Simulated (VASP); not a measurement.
# CsAu: cell size and functional, part 2 of 2

How much does the relaxed cell of CsAu depend on the functional? The starting structure is a measured crystal structure from the Crystallography Open Database. The first relaxation on each setting starts from this cell expanded by 3 % in volume.

VASP 6.6.1.

Results so far: PBEsol 36.19 Å³ an atom; LDA 33.42 Å³ an atom; PBE 41.98 Å³ an atom; PBEsol + D3(BJ) 32.80 Å³ an atom.

### 6. Relaxation with r2SCAN

Level of this step: r2SCAN; plane waves and PAW (Au, Cs_sv) (VASP).

r2SCAN adds the kinetic-energy density, costs more than a GGA and is run with LASPH.

The input, INCAR:

```
SYSTEM = CsAu
PREC = Accurate
ENCUT = 450
EDIFF = 1E-06
NELM = 100
ISMEAR = 1
SIGMA = 0.15
LREAL = .FALSE.
ALGO = Normal
METAGGA = R2SCAN
LASPH = .TRUE.
NBANDS = 16
LORBIT = 11
LWAVE = .FALSE.
LCHARG = .FALSE.
KPAR = 4
IBRION = 2
NSW = 50
ISIF = 3
EDIFFG = -0.006
```

The input, POSCAR:

```
CsAu
1.0
    4.3001611578      0.0000000000      0.0000000000
    0.0000000000      4.3001611578      0.0000000000
    0.0000000000      0.0000000000      4.3001611578
Au Cs
1 1
Direct
    0.0000000000      0.0000000000      0.0000000000
    0.5000000000      0.5000000000      0.5000000000
```

The input, KPOINTS:

```
Automatic mesh
0
Gamma
10 10 10
0 0 0
```

The projector-augmented-wave data sets are Au and Cs_sv (PBE family, release 64).

Run with:

```console
$ mpirun -np 4 vasp_std
```

The log of the run:

```text
[banner, memory and clock lines left out]
running    4 mpi-ranks, on    1 nodes
[...]
[... a notice as in an earlier step ...]

 LDA part: xc-table for (None), standard interpolation
 POSCAR, INCAR and KPOINTS ok, starting setup
[...]
entering main loop
       N       E                     dE             d eps       ncg     rms          rms(c)
DAV:   1     0.298827720552E+02    0.29883E+02   -0.81981E+03  1816   0.958E+02
DAV:   2    -0.772919563401E+02   -0.10717E+03   -0.10111E+03  2352   0.194E+02
DAV:   3    -0.823999681690E+02   -0.51080E+01   -0.50992E+01  2240   0.451E+01
DAV:   4    -0.824378979462E+02   -0.37930E-01   -0.37927E-01  2224   0.424E+00
[...]
DAV:  11    -0.763424002074E+02    0.17188E-02   -0.77371E-03  1896   0.564E-01    0.294E-02
DAV:  12    -0.763424247633E+02   -0.24556E-04   -0.16490E-04  2096   0.683E-02    0.715E-03
DAV:  13    -0.763424251243E+02   -0.36093E-06   -0.20493E-06  2040   0.111E-02
   1 F= -.76342425E+02 E0= -.76342428E+02  d E =-.763424E+02
[... from here on, the cycles between the ionic steps are left out ...]
   2 F= -.76342814E+02 E0= -.76342817E+02  d E =-.389058E-03
   3 F= -.76342990E+02 E0= -.76342993E+02  d E =-.564959E-03
   4 F= -.76343103E+02 E0= -.76343106E+02  d E =-.677606E-03
[...]
reached required accuracy - stopping structural energy minimisation
```

Run time: 4.9 min. Hardware: 4 MPI ranks of AMD EPYC 7R43, shared host; peak memory 0.71 GiB.

From OUTCAR (step 6):

```text
  Total        0.0031492      0.0031492      0.0031492      0.0000000      0.0000000     -0.0000000
  in kB        0.0643697      0.0643697      0.0643697      0.0000000      0.0000000     -0.0000000
  external PRESSURE =       0.0643697 kB  Pullay stress =       0.0000000 kB

 POSITION                                       TOTAL-FORCE (eV/Angst)
 -----------------------------------------------------------------------------------
      0.00000      0.00000      0.00000        -0.000000      0.000000      0.000000
      2.13984      2.13984      2.13984         0.000000     -0.000000      0.000000
 -----------------------------------------------------------------------------------
    total drift:                               -0.000000     -0.000000     -0.000000

  FREE ENERGIE OF THE ION-ELECTRON SYSTEM (eV)
  ---------------------------------------------------
  free  energy   TOTEN  =       -76.3431027300 eV

  energy  without entropy=      -76.3431123216  energy(sigma->0) =      -76.34310593

[... 2 parts as in an earlier step ...]

[... 2 further parts left out ...]
[key lines of the parts left out:]
E-fermi :   1.8692
```

With r2SCAN the relaxed cell holds 39.193 Å³ an atom, +1.54 % against the measured cell, with a = 4.280 Å. That is +8.31 % from PBEsol.

### 7. Relaxation with r2SCAN + rVV10

rVV10 adds a nonlocal correlation energy for dispersion. This run starts from the cell of an earlier relaxation, which isn't shown; the restart sets up the plane waves anew.

INCAR: that of step 6 with these lines changed.

```diff
@@ -10,2 +10,6 @@
 METAGGA = R2SCAN
+LUSE_VDW = .TRUE.
+IVDW_NL = 2
+BPARAM = 11.95
+CPARAM = 0.0093
 LASPH = .TRUE.
```

The input, POSCAR:

```
CsAu
1.0
    4.2052538032      0.0000000000      0.0000000000
    0.0000000000      4.2052538032      0.0000000000
    0.0000000000      0.0000000000      4.2052538032
Au Cs
1 1
Direct
    0.0000000000      0.0000000000      0.0000000000
    0.5000000000      0.5000000000      0.5000000000
```

KPOINTS is that of step 6.

Run with:

```console
$ mpirun -np 4 vasp_std
```

The log of the run:

```text
[banner, memory and clock lines left out]
running    4 mpi-ranks, on    1 nodes
[...]
|                                                                             |
|               ----> ADVICE to this user running VASP <----                  |
|                                                                             |
|     You have switched on vdW-DFT.                                           |
|     This routine was written and supplied by Jiri Klimes. We recommend      |
|     that you carefully read and cite the following publications:            |
|       J. Klimes, D.R. Bowler, A. Michelides                                 |
|          J. Phys.: Cond Matt. 22 022201 (2010)                              |
|       J. Klimes, D.R. Bowler, A. Michelides                                 |
|          Phys. Rev. B. 83, 195131 (2011)                                    |
|     and references therein.                                                 |
|                                                                             |

[...]
Total rVV10 correction in eV:      0.6993832    26.3583807
Total rVV10 correction in eV:      0.6993832    26.3583807
Total rVV10 correction in eV:      0.6993832    26.3583807
DAV:   5    -0.756321993122E+02    0.17197E-05   -0.31674E-06  1888   0.132E-02    0.464E-03
Total rVV10 correction in eV:      0.6993844    26.3583807
Total rVV10 correction in eV:      0.6993844    26.3583807
Total rVV10 correction in eV:      0.6993844    26.3583807
Total rVV10 correction in eV:      0.6993844    26.3583807
DAV:   6    -0.756321986756E+02    0.63658E-06   -0.35510E-07  1000   0.422E-03
Total rVV10 correction in eV:      0.6993849    26.3583807
Total rVV10 correction in eV:      0.6993849    26.3583807
Total rVV10 correction in eV:      0.6993849    26.3583807
Total rVV10 correction in eV:      0.6993849    26.3583807
Total rVV10 correction in eV:      0.6993862    26.3583807
Total rVV10 correction in eV:      0.6993862    26.3583807
Total rVV10 correction in eV:      0.6993862    26.3583807
Total rVV10 correction in eV:      0.6993862    26.3583807
   2 F= -.75632199E+02 E0= -.75632202E+02  d E =-.151845E-05
 trial-energy change:   -0.000002  1 .order   -0.000015   -0.000042    0.000012
 step:   0.4152(harm=  0.7741)  dis= 0.00000  next Energy=   -75.632205 (dE=-0.784E-05)
 reached required accuracy - stopping structural energy minimisation
```

Run time: 5.8 min. Hardware: 4 MPI ranks; peak memory 1.1 GiB; 19 min of CPU time.

Parts of OUTCAR (step 7):

```text
  Total       -0.0070662     -0.0070662     -0.0070662      0.0000000      0.0000000      0.0000000
  in kB       -0.1519714     -0.1519714     -0.1519714      0.0000000      0.0000000      0.0000000
  external PRESSURE =      -0.1519714 kB  Pullay stress =       0.0000000 kB

 POSITION                                       TOTAL-FORCE (eV/Angst)
 -----------------------------------------------------------------------------------
      0.00000      0.00000      0.00000         0.000000     -0.000000      0.000000
      2.10385      2.10385      2.10385        -0.000000      0.000000      0.000000
 -----------------------------------------------------------------------------------
    total drift:                               -0.000000     -0.000000     -0.000000

  FREE ENERGIE OF THE ION-ELECTRON SYSTEM (eV)
  ---------------------------------------------------
  free  energy   TOTEN  =       -75.6321986756 eV

  energy  without entropy=      -75.6322075219  energy(sigma->0) =      -75.63220162

[... 2 parts as in an earlier step ...]

[... 2 further parts left out ...]
[key lines of the parts left out:]
E-fermi :   2.2084
```

With r2SCAN + rVV10 the relaxed cell holds 37.248 Å³ an atom, -3.50 % against the measured cell, with a = 4.208 Å. That is +2.93 % from PBEsol.

### 8. All runs side by side

```tsv
level	volume (Å³/atom)	against the measured cell (%)	a (Å)	pressure left (GPa)	core minutes
PBEsol	36.187	-6.25	4.1674	0.02	6.6
LDA	33.419	-13.42	4.0583	0.01	7.23
PBE	41.978	8.75	4.3788	-0.01	6.53
PBEsol + D3(BJ)	32.798	-15.03	4.033	0.02	8.13
r2SCAN	39.193	1.54	4.2797	0.01	19.4
r2SCAN + rVV10	37.248	-3.5	4.2077	-0.02	58.6
```

Core minutes are wall time times ranks, summed over the relaxations behind a row (those for a bulk modulus apart), on shared hosts.

### 9. What came out

- volume, PBEsol: 36.19 Å³/atom
- volume, LDA: 33.42 Å³/atom
- volume, PBE: 41.98 Å³/atom
- volume, PBEsol + D3(BJ): 32.80 Å³/atom
- volume, r2SCAN: 39.19 Å³/atom
- volume, r2SCAN + rVV10: 37.25 Å³/atom

Across 6 levels the volume of CsAu spans 28.0 %, from 32.80 Å³ an atom (PBEsol + D3(BJ)) to 41.98 Å³ (PBE). Against the measured volume of the starting structure, r2SCAN comes nearest (+1.5 %) and PBEsol + D3(BJ) lies farthest (-15.0 %). The measured cell holds zero-point expansion and, unless it was taken cold, thermal expansion, which the runs lack, so small differences decide nothing. Adding D3(BJ) to PBEsol changes the volume by -9.4 %. Adding rVV10 to r2SCAN changes the volume by -5.0 %. Spin-orbit coupling is left out of all runs, which can matter with elements this heavy. All runs keep the symmetry of the start, so they can't find a distortion of lower symmetry. Further runs on this material are not shown.

[Lines on the potential files, build, host, timing and source positions are cut from VASP's logs without a mark.]

[Logs are printed without paths, hosts, clocks, repeated set-up lines and the standing remarks that a program may print on its own settings, such as how far it seeks lower states.]

[Hosts, paths, dates, database ids (printed as entryN), source tags and the programs' standing remarks are cut or masked in the printed files.]
